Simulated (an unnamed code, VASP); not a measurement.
**Na14Si40O87 (glassy 85SiO2-15Na2O (mol %)): VASP beside the unnamed code**

Wanted: the spread between two codes on one cell, functional and k mesh. Of the first pair: The structure shown is the start of the unnamed-code relaxation below; VASP solves that cell, so the two are compared at the walk's first step.

Method: plane waves, with VASP 6.6.1 beside it; PBEsol, in the unnamed code.

## 1. The structure

The cell holds 141 atoms: 40 Si, 14 Na and 87 O. Cell: a = 12.041 Å, b = 12.322 Å, c = 12.484 Å, α = 89.1°, β = 89.2°, γ = 89.5°. As first built, before any earlier steps moved the atoms or strained the cell (in the runner's words): 141 atoms (40 Si, 14 Na, 87 O) placed at random at 2.32 g/cm^3, melted at 4000 K for 10 ps at fixed volume with the Morse and Coulomb pair potential with partial charges (Pedone, Malavasi, Menziani, Cormack and Segre, J. Phys. Chem. B 110, 11780 (2006)). Quenched from 4000 K to 300 K at 100 K/ps and fixed volume, held 10 ps at zero pressure.

## 2. The unnamed code: relaxation, PBEsol

The unnamed code runs on its default PAW (the set named soft_2) files.

The two programs are compared at the cell with which this relaxation starts, whose forces are those of its first step.

input.yaml

```yaml
crystal:
  lattice:
    - [12.04041, 0.05239, 0.08075]
    - [0.05187, 12.32112, 0.09934]
    - [0.07994, 0.09934, 12.48313]
  atoms:
    - { symbol: Si, position: [0.97112, 0.46548, 0.0444] }
    - { symbol: Si, position: [0.23506, 0.33988, 0.78838] }
    - { symbol: Si, position: [0.32002, 0.30323, 0.07591] }
    - { symbol: Si, position: [0.89907, 0.47943, 0.63431] }
    - { symbol: Si, position: [0.04597, 0.67057, 0.56702] }
    - { symbol: Si, position: [0.95009, 0.77021, 0.13751] }
    - { symbol: Si, position: [0.23324, 0.37767, 0.5499] }
    - { symbol: Si, position: [0.99756, 0.94758, 0.41152] }
    - { symbol: Si, position: [0.59685, 0.88762, 0.27248] }
    - { symbol: Si, position: [0.84356, 0.29412, 0.77008] }
    - { symbol: Si, position: [0.53579, 0.44672, 0.29087] }
    - { symbol: Si, position: [0.71137, 0.00271, 0.90473] }
    - { symbol: Si, position: [0.18636, 0.09671, 0.9954] }
    - { symbol: Si, position: [0.72263, 0.24494, 0.97206] }
    - { symbol: Si, position: [0.05077, 0.16189, 0.30752] }
    - { symbol: Si, position: [0.78547, 0.94721, 0.12808] }
    - { symbol: Si, position: [0.13335, 0.94151, 0.1947] }
    - { symbol: Si, position: [0.6738, 0.64719, 0.24235] }
    - { symbol: Si, position: [0.44159, 0.50855, 0.49257] }
    - { symbol: Si, position: [0.8591, 0.17868, 0.17453] }
    - { symbol: Si, position: [0.64752, 0.22309, 0.31241] }
    - { symbol: Si, position: [0.27976, 0.16513, 0.43068] }
    - { symbol: Si, position: [0.60817, 0.04145, 0.48151] }
    - { symbol: Si, position: [0.0258, 0.25258, 0.92034] }
    - { symbol: Si, position: [0.05638, 0.7267, 0.80174] }
    - { symbol: Si, position: [0.20958, 0.52798, 0.10268] }
    - { symbol: Si, position: [0.46637, 0.71718, 0.83125] }
    - { symbol: Si, position: [0.83342, 0.8079, 0.51012] }
    - { symbol: Si, position: [0.36813, 0.99701, 0.58179] }
    - { symbol: Si, position: [0.37606, 0.92851, 0.16166] }
[... 105 atom lines left out ...]
    - { symbol: O, position: [0.39671, 0.15784, 0.3649] }
    - { symbol: O, position: [0.9927, 0.34385, 0.00664] }
    - { symbol: O, position: [0.1792, 0.19328, 0.3525] }
    - { symbol: O, position: [0.34873, 0.86997, 0.59058] }
    - { symbol: O, position: [0.78732, 0.24357, 0.66941] }
    - { symbol: O, position: [0.89848, 0.47088, 0.15581] }
kpoints:
  mp_grid: { grid: [1, 1, 1] }
hamiltonian:
  xc: pbesol
scf:
  occupations: { method: fixed }
output:
  forces: true
  eigenvalues: true
  stress: true
relax:
  f_tol: 0.05
  max_steps: 70
```

Command:

```
$ dft run input.yaml --threads 4 --pin off --max-ram 8192MiB --backend cpu --events-out ev --progress --plain --runs-dir out
```

Numbers of over 12 decimals in the logs are rounded to 6 here.

Output:

```text
Warning: output.stress: scf.convergence.dr2_threshold = 1e-7 eV (the SCF's general default) is looser than the 1.08e-8 eV advised for a printed stress (1e-10 eV for each atom of the cell: 141, of which 108 are counted). What an SCF threshold leaves in a stress goes as its square root, and in the free energy as the threshold itself, and one threshold admits the most on a small cell: [figures from the program's tests c [...]
Engine: dft, aarch64-unknown-linux-gnu
Pseudopotentials: kind: paw
Pseudopotential: Si, paw, valence charge 4, recommended cutoff 420 eV (normal), Si.paw
Pseudopotential: Na, paw, valence charge 9, recommended cutoff 420 eV (normal), Na.paw
Pseudopotential: O, paw, valence charge 6, recommended cutoff 420 eV (normal), O.paw
Functional definition: PBEsol
  exchange = pbesol_x
  correlation = pbesol_c
Crystal: 141 atoms, lattice volume = 1851.658 Å³
Basis set: ecut = 420 eV, 36185 PW (Γ), exchange–correlation on 162×180×180 points (8 copies of the dense FFT grid, shifted against one another)
Bands: 545, of which v1, the nominal top of the filled ones, is band 404 counted from 1 (403 counted from 0)
Symmetry: 1 space group operations
Space group: P1 (ITA 1), of the structure as read, at distance tolerance 1.2e-4 Å
k-points: 1
Non-local potential: Si, projectors of the file, l = 0: 2, l = 1: 2, l = 2: 2
Non-local potential: Na, projectors of the file, l = 0: 3, l = 1: 2, l = 2: 1
Non-local potential: O, projectors of the file, l = 0: 2, l = 1: 2, l = 2: 1
PAW form: soft (Blöchl's): semilocal exchange-correlation on the pseudo side does not see the compensation charge
PAW frozen core: Si, regenerated for the run's functional, and the local potential with it (the file was generated under x = pbe(κ = 0.804, μ = 0.219515), c = pbe(β = 0.066725))
PAW frozen core: Na, regenerated for the run's functional, and the local potential with it (the file was generated under x = pbe(κ = 0.804, μ = 0.219515), c = pbe(β = 0.066725))
PAW frozen core: O, regenerated for the run's functional, and the local potential with it (the file was generated under x = pbe(κ = 0.804, μ = 0.219515), c = pbe(β = 0.066725))
PAW one-centre angular grid: Si, 110 points (default); XC on 64 Gauss nodes
PAW one-centre angular grid: Na, 110 points (default); XC on 64 Gauss nodes
PAW one-centre angular grid: O, 110 points (default); XC on 64 Gauss nodes
Initial density: superposition of atomic densities (neutral atoms: chi_scale 0, normalization atom), corrected by the library's trained network
Initial wavefunctions: pseudopotential atomic-orbital guess
Functional: x = pbesol(κ = 0.804, μ = 0.123457), c = pbesol(β = 0.046)
SCF iter   1: F=—  HF=-94466.806252 eV  |F-HF|=—  |Δ(HF+E_count)|=         —  Δρ=1.15e-2  dr2=1.90e0  ethr=1.77e-3  ⟨swp⟩=4.0  Hψ=2111  notcnv=0  defer=134
preconditioner: auto → Resta (q_TF=auto, 2.376 Å⁻¹)  ε∞=2.9  [insulator: Δε(μ)=3.556 eV  Ē_g=17.530 eV  n_scr=430 (ndim 8)  ℏωp=24.1 eV  f_vac=0.162  ε∞_Penn≈2.9]
SCF iter   2: F=—  HF=-94466.251146 eV  |F-HF|=—  |Δ(HF+E_count)|=   5.55e-1  Δρ=1.92e-3  dr2=4.86e-2  ethr=2.35e-4  ⟨swp⟩=2.0  Hψ=886  notcnv=0  defer=139
SCF iter   3: F=—  HF=-94466.253006 eV  |F-HF|=—  |Δ(HF+E_count)|=   1.86e-3  Δρ=8.51e-4  dr2=1.54e-2  ethr=6.01e-6  ⟨swp⟩=2.0  Hψ=686  notcnv=0  defer=139
SCF iter   4: F=—  HF=-94466.254598 eV  |F-HF|=—  |Δ(HF+E_count)|=   1.59e-3  Δρ=6.17e-4  dr2=6.59e-3  ethr=1.90e-6  ⟨swp⟩=2.0  Hψ=686  notcnv=0  defer=139
SCF iter   5: F=—  HF=-94466.253585 eV  |F-HF|=—  |Δ(HF+E_count)|=   1.01e-3  Δρ=9.66e-5  dr2=2.79e-4  ethr=8.15e-7  ⟨swp⟩=2.0  Hψ=686  notcnv=0  defer=139
SCF iter   6: F=—  HF=-94466.253705 eV  |F-HF|=—  |Δ(HF+E_count)|=   1.20e-4  Δρ=4.55e-5  dr2=3.82e-5  ethr=3.45e-8  ⟨swp⟩=2.0  Hψ=801  notcnv=0  defer=139
SCF iter   7: F=-94466.253722 eV  HF=-94466.253723 eV  |F-HF|=7.05e-7  |Δ(HF+E_count)|=   1.78e-5  Δρ=2.14e-5  dr2=7.59e-6  ethr=4.73e-9  ⟨swp⟩=16.0  Hψ=3389  notcnv=0
[...]
- { symbol: Si, position: [0.723215, 0.940760, 0.670893] }
    - { symbol: Si, position: [0.535098, 0.399509, 0.042522] }
    - { symbol: Si, position: [0.470089, 0.937946, 0.923344] }
    - { symbol: Si, position: [0.623182, 0.625849, 0.989448] }
    - { symbol: Si, position: [0.910944, 0.552995, 0.252559] }
    - { symbol: Si, position: [0.337127, 0.113413, 0.811217] }
    - { symbol: Na, position: [0.387513, 0.666695, 0.302349] }
    - { symbol: Na, position: [0.299845, 0.676125, 0.599988] }
    - { symbol: Na, position: [0.874669, 0.173619, 0.518261] }
    - { symbol: Na, position: [0.249078, 0.404717, 0.302759] }
    - { symbol: Na, position: [0.726662, 0.707832, 0.706986] }
    - { symbol: Na, position: [0.00165861, 0.928307, 0.688063] }
    - { symbol: Na, position: [0.252886, 0.877967, 0.769847] }
    - { symbol: Na, position: [0.00592903, 0.945231, 0.965256] }
    - { symbol: Na, position: [0.532025, 0.772524, 0.571442] }
    - { symbol: Na, position: [0.642976, 0.301343, 0.568756] }
    - { symbol: Na, position: [0.696372, 0.575285, 0.485700] }
    - { symbol: Na, position: [0.208522, 0.862677, 0.468842] }
    - { symbol: Na, position: [0.127835, 0.690405, 0.314299] }
    - { symbol: Na, position: [0.607937, 0.501058, 0.714902] }
    - { symbol: O, position: [0.128954, 0.622278, 0.847431] }
    - { symbol: O, position: [0.081273, 0.843486, 0.843702] }
    - { symbol: O, position: [0.838827, 0.834467, 0.172244] }
    - { symbol: O, position: [0.981176, 0.493381, 0.346000] }
    - { symbol: O, position: [0.709503, 0.031067, 0.568934] }
    - { symbol: O, position: [0.277362, 0.457864, 0.824274] }
    - { symbol: O, position: [0.820861, 0.223930, 0.057587] }
    - { symbol: O, position: [0.918010, 0.400916, 0.740507] }
    - { symbol: O, position: [0.012416, 0.552526, 0.620948] }
    - { symbol: O, position: [0.649257, 0.767164, 0.286627] }
    - { symbol: O, position: [0.615511, 0.875266, 0.693543] }
    - { symbol: O, position: [0.261163, 0.881986, 0.214860] }
    - { symbol: O, position: [0.973049, 0.076094, 0.380196] }
    - { symbol: O, position: [0.136391, 0.297678, 0.864141] }
    - { symbol: O, position: [0.541198, 0.666913, 0.741630] }
    - { symbol: O, position: [0.437991, 0.062074, 0.883134] }
    - { symbol: O, position: [0.491723, 0.041734, 0.542282] }
    - { symbol: O, position: [0.297617, 0.269193, 0.508923] }
    - { symbol: O, position: [0.622123, 0.300295, 0.039467] }
    - { symbol: O, position: [0.773791, 0.217984, 0.267282] }
    - { symbol: O, position: [0.780682, 0.537222, 0.641431] }
    - { symbol: O, position: [0.228148, 0.394412, 0.108269] }
    - { symbol: O, position: [0.994801, 0.271489, 0.387750] }
    - { symbol: O, position: [0.858220, 0.046819, 0.172773] }
[...]
- { symbol: O, position: [0.112741, 0.067474, 0.225377] }
    - { symbol: O, position: [0.754193, 0.322695, 0.869968] }
    - { symbol: O, position: [0.398926, 0.157225, 0.365432] }
    - { symbol: O, position: [0.991402, 0.344164, 0.00526982] }
    - { symbol: O, position: [0.179873, 0.195101, 0.353554] }
    - { symbol: O, position: [0.350226, 0.870521, 0.589891] }
    - { symbol: O, position: [0.785177, 0.243511, 0.668891] }
    - { symbol: O, position: [0.895713, 0.470509, 0.153908] }
```

The job ended after 4.8 min (4 threads of Arm Neoverse V1, shared host; peak memory 2.8 GiB).

Reading the cycles: dr2 is the Hartree energy of the density residual (eV), the measure of convergence; HF is the Harris–Foulkes estimate of the energy, which meets the free energy F at convergence.

## 3. VASP: single point, PBEsol, start cell, pair 1

The same cell, functional and mesh now go to VASP, with its own data sets.

Lines of VASP's logs that name or quote its potential files are left out.

INCAR

```
SYSTEM = Na14Si40O87
PREC = Accurate
ENCUT = 520
EDIFF = 1E-06
NELM = 120
ISMEAR = 0
SIGMA = 0.01
LREAL = Auto
ALGO = Normal
GGA = PS
NBANDS = 488
LORBIT = 11
LWAVE = .FALSE.
LCHARG = .FALSE.
ISIF = 2
LASPH = .TRUE.
GGA_COMPAT = .FALSE.
EFERMI = MIDGAP
```

POSCAR

```
Na14Si40O87
1.0
   12.0404100000      0.0523900000      0.0807500000
    0.0518700000     12.3211200000      0.0993400000
    0.0799400000      0.0993400000     12.4831300000
Si Na O
40 14 87
Direct
    0.9711219447      0.4654781629      0.0443992254
    0.2350623808      0.3398771679      0.7883804234
    0.3200225840      0.3032267188      0.0759133033
    0.8990661736      0.4794276469      0.6343099899
    0.0459693701      0.6705692326      0.5670191391
    0.9500886197      0.7702111915      0.1375109900
    0.2332438234      0.3776729302      0.5498979449
    0.9975617400      0.9475808765      0.4115165191
    0.5968465342      0.8876192136      0.2724820257
    0.8435579855      0.2941215247      0.7700764680
    0.5357937454      0.4467235792      0.2908691278
    0.7113740563      0.0027071429      0.9047320357
    0.1863567131      0.0967082084      0.9954029720
    0.7226322478      0.2449434100      0.9720570696
    0.0507723139      0.1618920160      0.3075204522
    0.7854740084      0.9472130172      0.1280830074
    0.1333508795      0.9415111578      0.1947029469
    0.6738023573      0.6471915176      0.2423509532
    0.4415917156      0.5085522302      0.4925705244
    0.8590969818      0.1786813311      0.1745297626
    0.6475239794      0.2230918490      0.3124096676
    0.2797584504      0.1651278400      0.4306776991
    0.6081734736      0.0414495131      0.4815116399
    0.0257986962      0.2525762118      0.9203401578
    0.0563780293      0.7267035179      0.8017425715
    0.2095780489      0.5279812468      0.1026767257
    0.4663669809      0.7171824238      0.8312495315
    0.8334196920      0.8079023192      0.5101240108
    0.3681333799      0.9970131542      0.5817875759
    0.3760599055      0.9285064293      0.1616578001
[... 105 atom lines left out ...]
    0.3967093130      0.1578401394      0.3648993388
    0.9927015506      0.3438512735      0.0066394537
    0.1791961969      0.1932774254      0.3525021151
    0.3487309549      0.8699664904      0.5905824504
    0.7873198193      0.2435698346      0.6694096510
    0.8984760687      0.4708785302      0.1558079572
```

KPOINTS

```
Automatic mesh
0
Gamma
1 1 1
0 0 0
```

PAW data sets: Si, Na_pv and O (PBE family, release 64).

Command:

```
$ export OMP_NUM_THREADS=3
$ mpirun -np 1 vasp_gam
```

Output:

```text
[banner, memory and clock lines left out]
running    1 mpi-ranks, on    1 nodes
[...]
Offloading initialized ...    1 GPUs detected
[...]
|                                                                             |
|               ----> ADVICE to this user running VASP <----                  |
|                                                                             |
|     You enforced a specific xc type in the INCAR file but a different       |
|     [... a line on the potential file left out ...]
|     I HOPE YOU KNOW WHAT YOU ARE DOING!                                     |
|                                                                             |

 LDA part: xc-table for (Slater+PW92), standard interpolation
 POSCAR, INCAR and KPOINTS ok, starting setup
[...]
entering main loop
       N       E                     dE             d eps       ncg     rms          rms(c)
DAV:   1     0.977664344768E+04    0.97766E+04   -0.42736E+05   976   0.173E+03
DAV:   2     0.197265644427E+03   -0.95794E+04   -0.90912E+04  1120   0.462E+02
DAV:   3    -0.112940462360E+04   -0.13267E+04   -0.12995E+04  1080   0.193E+02
DAV:   4    -0.120729097403E+04   -0.77886E+02   -0.77143E+02  1240   0.508E+01
[...]
DAV:  18    -0.107417291266E+04    0.20273E-05   -0.25461E-05  1176   0.956E-03    0.224E-02
DAV:  19    -0.107417291344E+04   -0.78717E-06   -0.23315E-05  1080   0.113E-02    0.758E-03
DAV:  20    -0.107417291423E+04   -0.78140E-06   -0.60561E-06  1152   0.586E-03
   1 F= -.10741729E+04 E0= -.10741729E+04  d E =0.000000E+00
```

From OUTCAR (step 3):

```text
  Total       44.0785642     15.5120519     15.7990920      0.8554867     -1.2575209     -0.7244910
  in kB       38.1397064     13.4220594     13.6704256      0.7402240     -1.0880907     -0.6268778
  external PRESSURE =      21.7440638 kB  Pullay stress =       0.0000000 kB

 POSITION                                       TOTAL-FORCE (eV/Angst)
 -----------------------------------------------------------------------------------
     11.72040      5.79050      0.67890        -0.209791     -0.276438     -0.058099
      2.91090      4.27830      9.89420         0.172588      0.172865     -0.152340
[...]
7.50360      3.73380      0.56090        -0.042836     -0.056354      0.138405
      9.31830      2.71520      3.43190         0.365078     -0.002068     -0.081001
      9.48160      6.70550      8.08700        -0.543071      0.265939      0.030029
      2.79590      4.87970      1.39390        -0.217390      0.189914      0.067162
     12.05620      3.45830      4.92640        -0.100793     -0.060171     -0.047704
     10.32580      0.63410      2.21000         0.115691      0.111457      0.040110
      6.37840      8.72440     12.00410        -0.293727      0.180719     -0.039108
      4.68140      0.75690      2.22720        -0.032971     -0.041159     -0.030201
      1.68960      5.13770      5.88370         0.138880      0.113993     -0.061855
      7.10580      7.06210      3.89850        -0.155997     -0.032605      0.082450
      7.37750     11.84880      4.91650         0.014380      0.028839     -0.002246
[...]
-----------------------------------------------------------------------------------
    total drift:                               -0.036938      0.027634      0.018331

  FREE ENERGIE OF THE ION-ELECTRON SYSTEM (eV)
  ---------------------------------------------------
  free  energy   TOTEN  =     -1074.1729142252 eV

  energy  without entropy=    -1074.1729142252  energy(sigma->0) =    -1074.17291423

[... 3 further parts left out ...]
[key lines of the parts left out:]
E-fermi :   3.9822
```

The run ends at a pressure of 2.17 GPa, with forces up to 0.70 eV/Å.

## 4. Comparison

Known differences besides the potentials themselves: fixed occupations in the unnamed code, narrow Gaussian smearing in VASP; the data sets hold 808 valence electrons in the unnamed code (on its default PAW (the set named soft_2) files) and 780 in VASP; the cutoff is 420 eV in the unnamed code and 520 eV in VASP (PREC = Accurate, projectors in real space); the unnamed code makes its cores anew for this functional, VASP keeps those of its PBE data sets. Total energies have different zeros and are not compared.

Forces on 8 of the 141 atoms, those with the largest forces and the largest differences (eV/Å; atoms numbered as in POSCAR):

| atom | unnamed code x, y, z | VASP x, y, z |
| --- | --- | --- |
| Si35 | 0.166, 0.309, -0.010 | 0.290, 0.437, -0.014 |
| O65 | -0.435, -0.234, 0.087 | -0.606, -0.324, 0.139 |
| O69 | 0.167, -0.071, -0.144 | 0.262, -0.135, -0.260 |
| O75 | -0.420, 0.202, 0.019 | -0.543, 0.266, 0.030 |
| O86 | -0.491, -0.194, -0.039 | -0.642, -0.250, -0.054 |
| O91 | 0.410, 0.199, 0.061 | 0.500, 0.248, 0.067 |
| O93 | 0.305, -0.004, -0.208 | 0.418, 0.000, -0.295 |
| O130 | 0.323, -0.134, 0.126 | 0.433, -0.197, 0.178 |

The forces differ by 39 meV/Å r.m.s., which is 24.3 % of the r.m.s. force of 0.159 eV/Å (both taken over all components).

## 5. The unnamed code: relaxation, PBEsol

This run makes the geometry at which the two programs are then compared.

The structure compared here is the end of the unnamed-code relaxation.

This is the run of step 2 again, met here at its other cell.

(Continued in part 2 of 2.)

[Lines on the potential files, build, host, timing and source positions are cut from VASP's logs without a mark.]

[Logs are printed without paths, hosts, clocks, repeated set-up lines and the standing remarks that a program may print on its own settings, such as how far it seeks lower states.]

[Hosts, paths, dates, database ids (printed as entryN), source tags and the programs' standing remarks are cut or masked in the printed files.]

[VASP runs that did not converge can be left out without a line of their own.]
